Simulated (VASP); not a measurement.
# LuBRh3 (Pm-3m) in VASP: single point with r2SCAN

Aim: the single point of LuBRh3 with r2SCAN.

Everything below comes from runs of VASP 6.6.1. Logs are shortened: lines on timing, memory, paths and dates and some standing lists are left out, and cuts for length are marked.

## (1) Starting point

The structure is cubic, space group Pm-3m (No. 221). Conventional cell: a = 4.174 Å, b = 4.174 Å, c = 4.174 Å, α = 90.00°, β = 90.00°, γ = 90.00°. Rh (site symmetry 4/mmm) is surrounded by 2 B at 2.09 Å. Lu (site symmetry m-3m) is surrounded by 12 Rh at 2.95 Å. Around B (site symmetry m-3m) lie 6 Rh at 2.09 Å.

## (2) Single point, r2SCAN

POSCAR

```
LuBRh3
1.0
    4.1735642300      0.0000000000      0.0000000000
    0.0000000000      4.1735642300      0.0000000000
    0.0000000000      0.0000000000      4.1735642300
Rh Lu B
3 1 1
Direct
    0.0000000000      0.5000000000      0.5000000000
    0.5000000000      0.0000000000      0.5000000000
    0.5000000000      0.5000000000      0.0000000000
    0.0000000000      0.0000000000      0.0000000000
    0.5000000000      0.5000000000      0.5000000000
```

INCAR.step1

```
SYSTEM = LuBRh3
PREC = Accurate ; ENCUT = 520
ISMEAR = 0 ; SIGMA = 0.0235
LREAL = .FALSE. ; LASPH = .TRUE.
NELM = 100 ; NBANDS = 44
GGA = PE ; ALGO = Normal
EDIFF = 1E-4 ; LWAVE = .TRUE.
LCHARG = .FALSE.
```

INCAR.step2

```
SYSTEM = LuBRh3
PREC = Accurate ; ENCUT = 520
EDIFF = 1E-7 ; ISMEAR = 0
SIGMA = 0.0235 ; LREAL = .FALSE.
LASPH = .TRUE. ; NELM = 100
ALGO = Normal ; ISIF = 2
LWAVE = .FALSE. ; LCHARG = .TRUE.
METAGGA = R2SCAN ; LMIXTAU = .TRUE.
LELF = .TRUE. ; LVHAR = .TRUE.
NBANDS = 44 ; ISTART = 1
```

KPOINTS

```
regular mesh
0
G
  8 8 8
  0 0 0
```

Potentials or basis: VASP PAW PBE potentials, release 64 (Rh_pv, Lu, B).

Command:

```
$ cat potpaw_PBE.64/Rh_pv/POTCAR potpaw_PBE.64/Lu/POTCAR potpaw_PBE.64/B/POTCAR > POTCAR
$ cp INCAR.step1 INCAR
$ mpirun -np 1 vasp_std > vasp.out
$ cp INCAR.step2 INCAR
$ mpirun -np 1 vasp_std > vasp.out
```

OUTCAR:

```text
SYSTEM = LuBRh3
   PREC = Accurate
   ENCUT = 520
   EDIFF = 1E-7
   ISMEAR = 0
   LREAL = .FALSE.
   LASPH = .TRUE.
   NELM = 100
   ISIF = 2
   METAGGA = R2SCAN
   ISTART = 1

 ion  position               nearest neighbor table
   1  0.000  0.500  0.500-   5 2.09   5 2.09   4 2.95   2 2.95   3 2.95   4 2.95   2 2.95   4 2.95
                             4 2.95   2 2.95   3 2.95   3 2.95   3 2.95   2 2.95
   2  0.500  0.000  0.500-   5 2.09   5 2.09   4 2.95   1 2.95   3 2.95   4 2.95   1 2.95   3 2.95
                             3 2.95   3 2.95   1 2.95   4 2.95   4 2.95   1 2.95
   3  0.500  0.500  0.000-   5 2.09   5 2.09   4 2.95   1 2.95   1 2.95   2 2.95   2 2.95   2 2.95
                             4 2.95   2 2.95   1 2.95   4 2.95   1 2.95   4 2.95
   4  0.000  0.000  0.000-   1 2.95   2 2.95   3 2.95   1 2.95   2 2.95   1 2.95   3 2.95   1 2.95
                             2 2.95   3 2.95   2 2.95   3 2.95
   5  0.500  0.500  0.500-   1 2.09   2 2.09   3 2.09   3 2.09   2 2.09   1 2.09

  LATTYP: Found a simple cubic cell.
 ALAT       =     4.1735642300

  Lattice vectors:

 A1 = (   4.1735642300,   0.0000000000,   0.0000000000)
 A2 = (   0.0000000000,   4.1735642300,   0.0000000000)
 A3 = (   0.0000000000,   0.0000000000,   4.1735642300)

Analysis of symmetry for initial positions (statically):
=====================================================================
 Subroutine PRICEL returns:
 Original cell was already a primitive cell.

 Routine SETGRP: Setting up the symmetry group for a
 simple cubic supercell.

 Subroutine GETGRP returns: Found 48 space group operations
 (whereof 48 operations were pure point group operations)
 out of a pool of 48 trial point group operations.

The static configuration has the point symmetry O_h .

Analysis of symmetry for dynamics (positions and initial velocities):
=====================================================================
 Subroutine PRICEL returns:
 Original cell was already a primitive cell.

 Routine SETGRP: Setting up the symmetry group for a
 simple cubic supercell.

 Subroutine GETGRP returns: Found 48 space group operations
 (whereof 48 operations were pure point group operations)
 out of a pool of 48 trial point group operations.

The dynamic configuration has the point symmetry O_h .

 Subroutine INISYM returns: Found 48 space group operations
 (whereof 48 operations are pure point group operations),
 and found     1 'primitive' translations

[... 101 lines left out ...]
   LREAL  =      F    real-space projection
   EDIFFG = 0.1E-05   stopping-criterion for IOM
   NSW    =      0    number of steps for IOM
   IBRION =     -1    ionic relax: 0-MD 1-quasi-New 2-CG
   NFREE  =      0    steps in history (QN), initial steepest desc. (CG)
   ISIF   =      2    stress and relaxation
   ISYM   =      2    0-nonsym 1-usesym 2-fastsym
   POTIM  = 0.5000    time-step for ionic-motion
   TEBEG  =    0.0;   TEEND  =   0.0 temperature during run
   PSTRESS=    0.0 pullay stress
   NELECT =      73.0000    total number of electrons
   NUPDOWN=      -1.0000    fix difference up-down
   EMIN   =  10.00;   EMAX   =-10.00  energy-range for DOS
   EFERMI =   0.00;   METHOD = LEGACY
   ISMEAR =     0;   SIGMA  =   0.02  broadening in eV -4-tet -1-fermi 0-gaus
   EFERMI_NEDOS =   21; number of points for ismear=-14 and -15
   IALGO  =     38    algorithm
   IMIX   =      4    mixing-type and parameters
     AMIX     =   0.40;   BMIX     =  1.00
     AMIX_MAG =   1.60;   BMIX_MAG =  1.00
  volume/ion in A,a.u.               =      14.54        98.12
  Fermi-wavevector in a.u.,A,eV,Ry     =   1.639364  3.097948 36.565845  2.687514
  Thomas-Fermi vector in A             =   2.730182
   LORBIT       =      0    0 simple, 1 ext, 2 COOP (PROOUT), +10 PAW based schemes
   METAGGA = R2SCAN    functional components
   LHFCALC =     F    Hartree Fock is set to
   AEXX    =    0.0000 exact exchange contribution
   IVDW    =     0    specifies the selected vdW correction
   LEPSILON=     F    determine dielectric tensor
   LRPA    =     F    only Hartree local field effects (RPA)
 non-spin polarized calculation
 Gauss-broadening in eV      SIGMA  =   0.02
  energy-cutoff  :      520.00
  volume of cell :       72.70
 maximum number of plane-waves:      1980
 NGX is ok and might be reduce to    32
   NGX = 15   NGY = 15   NGZ = 15

 number of electron      72.9999985 magnetization

 Free energy of the ion-electron system (eV)
  ---------------------------------------------------
  ext. energy  EPLUGINS =         0.00000000
  ---------------------------------------------------
  free energy    TOTEN  =      -122.07324985 eV

  energy without entropy =     -122.07179181  energy(sigma->0) =     -122.07252083

 E-fermi :   7.7963     XC(G=0): -14.0761

 val. band max:        7.7874377196   @ k =   0.5000   0.5000   0.3750
 cond. band min:       7.8085130581   @ k =   0.5000   0.1250   0.0000
 fundamental gap:      0.0210753385
 Fermi energy:         7.7963405449

 k-point     1 :       0.0000    0.0000    0.0000
  band No.  band energies     occupation
      1     -49.3338      2.00000
      2     -40.1072      2.00000
      3     -40.1072      2.00000
      4     -40.1072      2.00000
      5     -39.5963      2.00000
      6     -39.5963      2.00000
[... 1117 lines left out ...]
     43      13.1885      0.00000
     44      13.6499      0.00000

 [... further k-points ...]

------------------------ aborting loop because EDIFF is reached ----------------------------------------

  FORCE on cell =-STRESS in cart. coord.  units (eV):
  Direction    XX          YY          ZZ          XY          YZ          ZX
  --------------------------------------------------------------------------------------
  -------------------------------------------------------------------------------------
  Total       -1.6988786     -1.6988786     -1.6988786     -0.0000000     -0.0000000      0.0000000
  in kB      -37.4413600    -37.4413600    -37.4413600     -0.0000000     -0.0000000      0.0000000
  external PRESSURE =     -37.4413600 kB  Pullay stress =       0.0000000 kB

 VOLUME and BASIS-vectors are now :
 -----------------------------------------------------------------------------
  energy-cutoff  :      520.00
  volume of cell :       72.70
      direct lattice vectors                 reciprocal lattice vectors
     4.173564230  0.000000000  0.000000000     0.239603357  0.000000000  0.000000000
     0.000000000  4.173564230  0.000000000     0.000000000  0.239603357  0.000000000
     0.000000000  0.000000000  4.173564230     0.000000000  0.000000000  0.239603357

 POSITION                                       TOTAL-FORCE (eV/Angst)
 -----------------------------------------------------------------------------------
      0.00000      2.08678      2.08678         0.000000      0.000000      0.000000
      2.08678      0.00000      2.08678         0.000000      0.000000      0.000000
      2.08678      2.08678      0.00000         0.000000      0.000000      0.000000
      0.00000      0.00000      0.00000         0.000000      0.000000      0.000000
      2.08678      2.08678      2.08678         0.000000      0.000000      0.000000
 -----------------------------------------------------------------------------------
    total drift:                                0.000000     -0.000000     -0.000000

  FREE ENERGIE OF THE ION-ELECTRON SYSTEM (eV)
  ---------------------------------------------------
  free  energy   TOTEN  =      -122.0732498517 eV

  energy  without entropy=     -122.0717918138  energy(sigma->0) =     -122.07252083
```

OUTCAR.step1:

```text
SYSTEM = LuBRh3
   PREC = Accurate
   ENCUT = 520
   ISMEAR = 0
   LREAL = .FALSE.
   LASPH = .TRUE.
[... 1366 lines left out ...]
      2.08678      2.08678      0.00000         0.000000      0.000000      0.000000
      0.00000      0.00000      0.00000         0.000000      0.000000      0.000000
      2.08678      2.08678      2.08678         0.000000      0.000000      0.000000
 -----------------------------------------------------------------------------------
    total drift:                                0.000000     -0.000000     -0.000000

  FREE ENERGIE OF THE ION-ELECTRON SYSTEM (eV)
  ---------------------------------------------------
  free  energy   TOTEN  =       -36.9465021671 eV

  energy  without entropy=      -36.9446164944  energy(sigma->0) =      -36.94555933
```

OSZICAR.step1:

```text
N       E                     dE             d eps       ncg     rms          rms(c)
DAV:   1     0.744762985560E+03    0.74476E+03   -0.38222E+04  4844   0.468E+03
DAV:   2     0.354459834306E+02   -0.70932E+03   -0.68903E+03  3816   0.879E+02
DAV:   3    -0.349470920649E+02   -0.70393E+02   -0.66962E+02  3280   0.167E+02
DAV:   4    -0.397061176072E+02   -0.47590E+01   -0.46901E+01  4576   0.400E+01
DAV:   5    -0.398944109767E+02   -0.18829E+00   -0.18784E+00  4276   0.621E+00    0.209E+01
DAV:   6    -0.373879495344E+02    0.25065E+01   -0.19041E+01  3688   0.272E+01    0.568E+00
DAV:   7    -0.369667716811E+02    0.42118E+00   -0.25489E+00  4444   0.399E+01    0.379E+00
DAV:   8    -0.369565020191E+02    0.10270E-01   -0.40066E-01  4236   0.380E+00    0.177E+00
DAV:   9    -0.369463809948E+02    0.10121E-01   -0.59640E-02  4692   0.230E+00    0.266E-01
DAV:  10    -0.369466433257E+02   -0.26233E-03   -0.85586E-03  4540   0.103E+00    0.204E-01
DAV:  11    -0.369464986794E+02    0.14465E-03   -0.15334E-03  4336   0.586E-01    0.248E-02
DAV:  12    -0.369465021671E+02   -0.34877E-05   -0.77656E-05  1980   0.756E-02
   1 F= -.36946502E+02 E0= -.36945559E+02  d E =-.188567E-02
```

Wall time 4.2 min (1 thread of Intel Xeon Platinum 8259CL at 2.50GHz (Skylake/Cascade Lake), shared host); peak memory 0.27 GiB.

What came out:

```
Free energy            : -122.0732 eV
Pressure               : -3.7 GPa
Band gap on the k mesh : none (metal or under the smearing width)
```

Caveat: the PAW data sets were made with another functional, which shifts forces and pressure a little.
